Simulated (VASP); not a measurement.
# LiPb (R-3m) in VASP: a series of runs

The runs below take LiPb through single point, with r2SCAN.

Everything below comes from runs of VASP 6.6.1. Logs are shortened: lines on timing, memory, paths and dates and some standing lists are left out, and cuts for length are marked.

**1. The cell of the first run**

It takes space group R-3m (No. 166, trigonal). The conventional cell has a = 4.987 Å, b = 4.987 Å, c = 6.219 Å, α = 90.00°, β = 90.00°, γ = 120.00°. Li (site symmetry -3m) is surrounded by 8 Pb at 3.06 to 3.11 Å. Around Pb (site symmetry -3m) lie 8 Li at 3.06 to 3.11 Å.

**2. Single point, r2SCAN (strain +0.0050 x Voigt [0, 0, 1, 0, 0, 0], atoms carried along)**

Contents of POSCAR:

```
LiPb
1.0
    2.4935002839      1.4396230601      2.0729833500
   -2.4935002839      1.4396230601      2.0729833500
    0.0000000000     -2.8792461203      2.0729833500
Li Pb
1 1
Direct
    0.5000000000      0.5000000000      0.5000000000
    0.0000000000      0.0000000000      0.0000000000
```

Contents of INCAR.step1:

```
SYSTEM = LiPb
PREC = Accurate
ENCUT = 520
ISMEAR = 0
SIGMA = 0.15
LREAL = .FALSE.
LASPH = .TRUE.
NELM = 100
NBANDS = 16
GGA = PE
ALGO = Normal
EDIFF = 1E-4
LWAVE = .TRUE.
LCHARG = .FALSE.
```

Contents of INCAR.step2:

```
SYSTEM = LiPb
PREC = Accurate
ENCUT = 520
EDIFF = 1E-6
ISMEAR = 0
SIGMA = 0.15
LREAL = .FALSE.
LASPH = .TRUE.
NELM = 100
ALGO = Normal
ISIF = 2
LWAVE = .FALSE.
LCHARG = .FALSE.
METAGGA = R2SCAN
LMIXTAU = .TRUE.
NBANDS = 16
ISTART = 1
```

Contents of KPOINTS:

```
regular mesh
0
G
  15 15 15
  0 0 0
```

Potentials or basis: VASP PAW PBE potentials, release 64 (Li_sv, Pb_d).

Run with:

```
cat potpaw_PBE.64/Li_sv/POTCAR potpaw_PBE.64/Pb_d/POTCAR > POTCAR
cp INCAR.step1 INCAR
mpirun -np 1 vasp_std > vasp.out
cp INCAR.step2 INCAR
mpirun -np 1 vasp_std > vasp.out
```

OUTCAR:

```text
SYSTEM = LiPb
   PREC = Accurate
   ENCUT = 520
   EDIFF = 1E-6
   ISMEAR = 0
   LREAL = .FALSE.
   LASPH = .TRUE.
   NELM = 100
   ISIF = 2
   METAGGA = R2SCAN
   ISTART = 1

 ion  position               nearest neighbor table
   1  0.500  0.500  0.500-   2 3.06   2 3.06   2 3.06   2 3.06   2 3.06   2 3.06   2 3.11   2 3.11

   2  0.000  0.000  0.000-   1 3.06   1 3.06   1 3.06   1 3.06   1 3.06   1 3.06   1 3.11   1 3.11

  LATTYP: Found a trigonal (rhomboedric) cell.
 ALAT       =     3.5478610726
 COS(alpha) =     0.0120939867

  Lattice vectors:

 A1 = (   2.4935002839,   1.4396230601,   2.0729833500)
 A2 = (  -2.4935002839,   1.4396230601,   2.0729833500)
 A3 = (   0.0000000000,  -2.8792461203,   2.0729833500)

Analysis of symmetry for initial positions (statically):
=====================================================================
 Subroutine PRICEL returns:
 Original cell was already a primitive cell.

 Routine SETGRP: Setting up the symmetry group for a
 trigonal (rhombohedral) supercell.

 Subroutine GETGRP returns: Found 12 space group operations
 (whereof 12 operations were pure point group operations)
 out of a pool of 12 trial point group operations.

The static configuration has the point symmetry D_3d.

Analysis of symmetry for dynamics (positions and initial velocities):
=====================================================================
 Subroutine PRICEL returns:
 Original cell was already a primitive cell.

 Routine SETGRP: Setting up the symmetry group for a
 trigonal (rhombohedral) supercell.

 Subroutine GETGRP returns: Found 12 space group operations
 (whereof 12 operations were pure point group operations)
 out of a pool of 12 trial point group operations.

The dynamic configuration has the point symmetry D_3d.

 Subroutine INISYM returns: Found 12 space group operations
 (whereof 12 operations are pure point group operations),
 and found     1 'primitive' translations

----------------------------------------------------------------------------------------

                                     Primitive cell

  volume of cell :      44.6483

  direct lattice vectors                    reciprocal lattice vectors
     2.493500284  1.439623060  2.072983350     0.200521333  0.115771045  0.160798847
    -2.493500284  1.439623060  2.072983350    -0.200521333  0.115771045  0.160798847
     0.000000000 -2.879246120  2.072983350     0.000000000 -0.231542091  0.160798847

  length of vectors
     3.547861073  3.547861073  3.547861073     0.281900708  0.281900708  0.281900708

[... 77 lines left out ...]
   LASPH  =      T    aspherical Exc in radial PAW
   ENCUT  =  520.0 eV  38.22 Ry    6.18 a.u.   6.60  6.60  6.60*2*pi/ulx,y,z
   NELM   =    100;   NELMIN=  2; NELMDL=  0     # of ELM steps
   EDIFF  = 0.1E-05   stopping-criterion for ELM
   LREAL  =      F    real-space projection
   EDIFFG = 0.1E-04   stopping-criterion for IOM
   NSW    =      0    number of steps for IOM
   IBRION =     -1    ionic relax: 0-MD 1-quasi-New 2-CG
   NFREE  =      0    steps in history (QN), initial steepest desc. (CG)
   ISIF   =      2    stress and relaxation
   ISYM   =      2    0-nonsym 1-usesym 2-fastsym
   POTIM  = 0.5000    time-step for ionic-motion
   TEBEG  =    0.0;   TEEND  =   0.0 temperature during run
   PSTRESS=    0.0 pullay stress
   NELECT =      17.0000    total number of electrons
   NUPDOWN=      -1.0000    fix difference up-down
   EMIN   =  10.00;   EMAX   =-10.00  energy-range for DOS
   EFERMI =   0.00;   METHOD = LEGACY
   ISMEAR =     0;   SIGMA  =   0.15  broadening in eV -4-tet -1-fermi 0-gaus
   EFERMI_NEDOS =   21; number of points for ismear=-14 and -15
   IALGO  =     38    algorithm
   IMIX   =      4    mixing-type and parameters
     AMIX     =   0.40;   BMIX     =  1.00
     AMIX_MAG =   1.60;   BMIX_MAG =  1.00
  volume/ion in A,a.u.               =      22.32       150.65
  Fermi-wavevector in a.u.,A,eV,Ry     =   1.186559  2.242272 19.155949  1.407923
  Thomas-Fermi vector in A             =   2.322729
   LORBIT       =      0    0 simple, 1 ext, 2 COOP (PROOUT), +10 PAW based schemes
   METAGGA = R2SCAN    functional components
   LHFCALC =     F    Hartree Fock is set to
   AEXX    =    0.0000 exact exchange contribution
   IVDW    =     0    specifies the selected vdW correction
   LEPSILON=     F    determine dielectric tensor
   LRPA    =     F    only Hartree local field effects (RPA)
 non-spin polarized calculation
 Gauss-broadening in eV      SIGMA  =   0.15
  energy-cutoff  :      520.00
  volume of cell :       44.65
 maximum number of plane-waves:      1227
   NGX = 13   NGY = 13   NGZ = 13

 number of electron      17.0000014 magnetization

 Free energy of the ion-electron system (eV)
  ---------------------------------------------------
  ext. energy  EPLUGINS =         0.00000000
  ---------------------------------------------------
  free energy    TOTEN  =       -59.33017018 eV

  energy without entropy =      -59.32388193  energy(sigma->0) =      -59.32702605

 E-fermi :   5.4081     XC(G=0): -10.1512

 val. band max:        5.3993331435   @ k =   0.4667   0.2667   0.1333
 cond. band min:       5.4290868012   @ k =  -0.2667  -0.4000   0.2000
 fundamental gap:      0.0297536577
 Fermi energy:         5.4080605982

 k-point     1 :       0.0000    0.0000    0.0000
  band No.  band energies     occupation
      1     -43.0852      2.00000
      2     -12.0422      2.00000
      3     -12.0422      2.00000
      4     -11.7821      2.00000
      5     -11.7821      2.00000
      6     -11.7805      2.00000
[... 433 lines left out ...]
      3     -11.9442      2.00000
      4     -11.8265      2.00000
      5     -11.8091      2.00000
      6     -11.7926      2.00000
[... 8 lines left out ...]
     15      16.9917      0.00000
     16      17.8315      0.00000

 [... further k-points ...]
[... 5 lines left out ...]
  --------------------------------------------------------------------------------------
  -------------------------------------------------------------------------------------
  Total       -0.0676356     -0.0676356     -0.2397787      0.0000000      0.0000000      0.0000000
  in kB       -2.4270602     -2.4270602     -8.6043060      0.0000000      0.0000000      0.0000000
  external PRESSURE =      -4.4861421 kB  Pullay stress =       0.0000000 kB

 VOLUME and BASIS-vectors are now :
 -----------------------------------------------------------------------------
  energy-cutoff  :      520.00
  volume of cell :       44.65
      direct lattice vectors                 reciprocal lattice vectors
     2.493500284  1.439623060  2.072983350     0.200521333  0.115771045  0.160798847
    -2.493500284  1.439623060  2.072983350    -0.200521333  0.115771045  0.160798847
     0.000000000 -2.879246120  2.072983350     0.000000000 -0.231542091  0.160798847

 POSITION                                       TOTAL-FORCE (eV/Angst)
 -----------------------------------------------------------------------------------
      0.00000     -0.00000      3.10948         0.000000      0.000000      0.000000
      0.00000      0.00000      0.00000        -0.000000      0.000000     -0.000000
 -----------------------------------------------------------------------------------
    total drift:                               -0.000000     -0.000000      0.000000

  FREE ENERGIE OF THE ION-ELECTRON SYSTEM (eV)
  ---------------------------------------------------
  free  energy   TOTEN  =       -59.3301701777 eV

  energy  without entropy=      -59.3238819275  energy(sigma->0) =      -59.32702605
```

OSZICAR.step1:

```text
N       E                     dE             d eps       ncg     rms          rms(c)
DAV:   1     0.132781047333E+03    0.13278E+03   -0.77772E+03 11048   0.114E+03
DAV:   2     0.317385882286E+01   -0.12961E+03   -0.12465E+03 11976   0.307E+02
DAV:   3    -0.586854889456E+01   -0.90424E+01   -0.89417E+01 20640   0.729E+01
DAV:   4    -0.606688451580E+01   -0.19834E+00   -0.19742E+00 13016   0.864E+00
DAV:   5    -0.607473396761E+01   -0.78495E-02   -0.78454E-02 17952   0.172E+00    0.112E+00
DAV:   6    -0.603270256862E+01    0.42031E-01   -0.53322E-02 14384   0.353E+00    0.538E-01
DAV:   7    -0.602322639717E+01    0.94762E-02   -0.19385E-02 15520   0.186E+00    0.159E-01
DAV:   8    -0.602248351335E+01    0.74288E-03   -0.13337E-03 15840   0.474E-01    0.158E-02
DAV:   9    -0.602248934515E+01   -0.58318E-05   -0.10092E-04 11488   0.999E-02
   1 F= -.60224893E+01 E0= -.60187577E+01  d E =-.746335E-02
```

It took 7 min on 1 thread of Intel Xeon Platinum 8488C (Sapphire Rapids), shared host; peak memory 0.35 GiB.

Results:

```
Free energy            : -59.3302 eV
Band gap on the k mesh : none (metal or under the smearing width)
```

Levels at points of the mesh, in eV from the Fermi level:
| k point | band 6 | band 7 | band 8 | band 9 | band 10 | band 11 | band 12 | band 13 |
| --- | --- | --- | --- | --- | --- | --- | --- | --- |
| (0.00, 0.00, 0.00) | -17.19 | -11.00 | 2.41 | 2.41 | 2.56 | 6.30 | 6.80 | 6.80 |

Caveat: the cutoff is under 1.25 times the usual one of these potentials, so pressure, stress and relaxed cells hold a basis-set (Pulay) error; the PAW data sets were made with another functional, which shifts forces and pressure a little.

**3. Single point, r2SCAN (strain +0.0150 x Voigt [0, 0, 1, 0, 0, 0], atoms carried along)**

Contents of POSCAR:

```
LiPb
1.0
    2.4935002839      1.4396230601      2.0936100500
   -2.4935002839      1.4396230601      2.0936100500
    0.0000000000     -2.8792461203      2.0936100500
Li Pb
1 1
Direct
    0.5000000000      0.5000000000      0.5000000000
    0.0000000000      0.0000000000      0.0000000000
```

Contents of INCAR.step1:

```
SYSTEM = LiPb
PREC     = Accurate       ! precision mode
ENCUT    = 520            ! plane-wave cutoff, eV
ISMEAR   = 0              ! smearing method
SIGMA    = 0.15           ! smearing width, eV
LREAL    = .False.        ! projectors in reciprocal space
LASPH    = .True.         ! aspherical terms in the spheres
NELM     = 100            ! most SCF steps
NBANDS   = 16             ! bands
GGA      = PE             ! functional
ALGO     = Normal         ! electronic algorithm
EDIFF    = 1E-4           ! SCF threshold, eV
LWAVE    = .True.         ! write WAVECAR
LCHARG   = .False.        ! write CHGCAR
```

Contents of INCAR.step2:

```
SYSTEM = LiPb
PREC     = Accurate       ! precision mode
ENCUT    = 520            ! plane-wave cutoff, eV
EDIFF    = 1E-6           ! SCF threshold, eV
ISMEAR   = 0              ! smearing method
SIGMA    = 0.15           ! smearing width, eV
LREAL    = .False.        ! projectors in reciprocal space
LASPH    = .True.         ! aspherical terms in the spheres
NELM     = 100            ! most SCF steps
ALGO     = Normal         ! electronic algorithm
ISIF     = 2              ! what is computed and relaxed
LWAVE    = .False.        ! write WAVECAR
LCHARG   = .False.        ! write CHGCAR
METAGGA  = R2SCAN         ! meta-GGA
LMIXTAU  = .True.       
NBANDS   = 16             ! bands
ISTART   = 1
```

Contents of KPOINTS:

```
regular mesh
0
Gamma
  15 15 15
  0 0 0
```

Potentials or basis: VASP PAW PBE potentials, release 64 (Li_sv, Pb_d).

Run with:

```
cat potpaw_PBE.64/Li_sv/POTCAR potpaw_PBE.64/Pb_d/POTCAR > POTCAR
cp INCAR.step1 INCAR
mpirun -np 1 vasp_std > vasp.out
cp INCAR.step2 INCAR
mpirun -np 1 vasp_std > vasp.out
```

Wall time 7.6 min (1 thread of Intel Xeon Platinum 8488C (Sapphire Rapids), shared host); peak memory 0.35 GiB.

Results (log left out):

* Free energy: -59.3274 eV
* Band gap on the k mesh: none (metal or under the smearing width)

Levels at points of the mesh, in eV from the Fermi level:
```tsv
k point	band 7	band 8	band 9	band 10	band 11	band 12
(0.00, 0.00, 0.00)	-10.94	2.38	2.38	2.61	6.21	6.78
```

Caveat: the cutoff is under 1.25 times the usual one of these potentials, so pressure, stress and relaxed cells hold a basis-set (Pulay) error; the PAW data sets were made with another functional, which shifts forces and pressure a little. The run has no spin-orbit coupling, so splittings on Pb are missing.
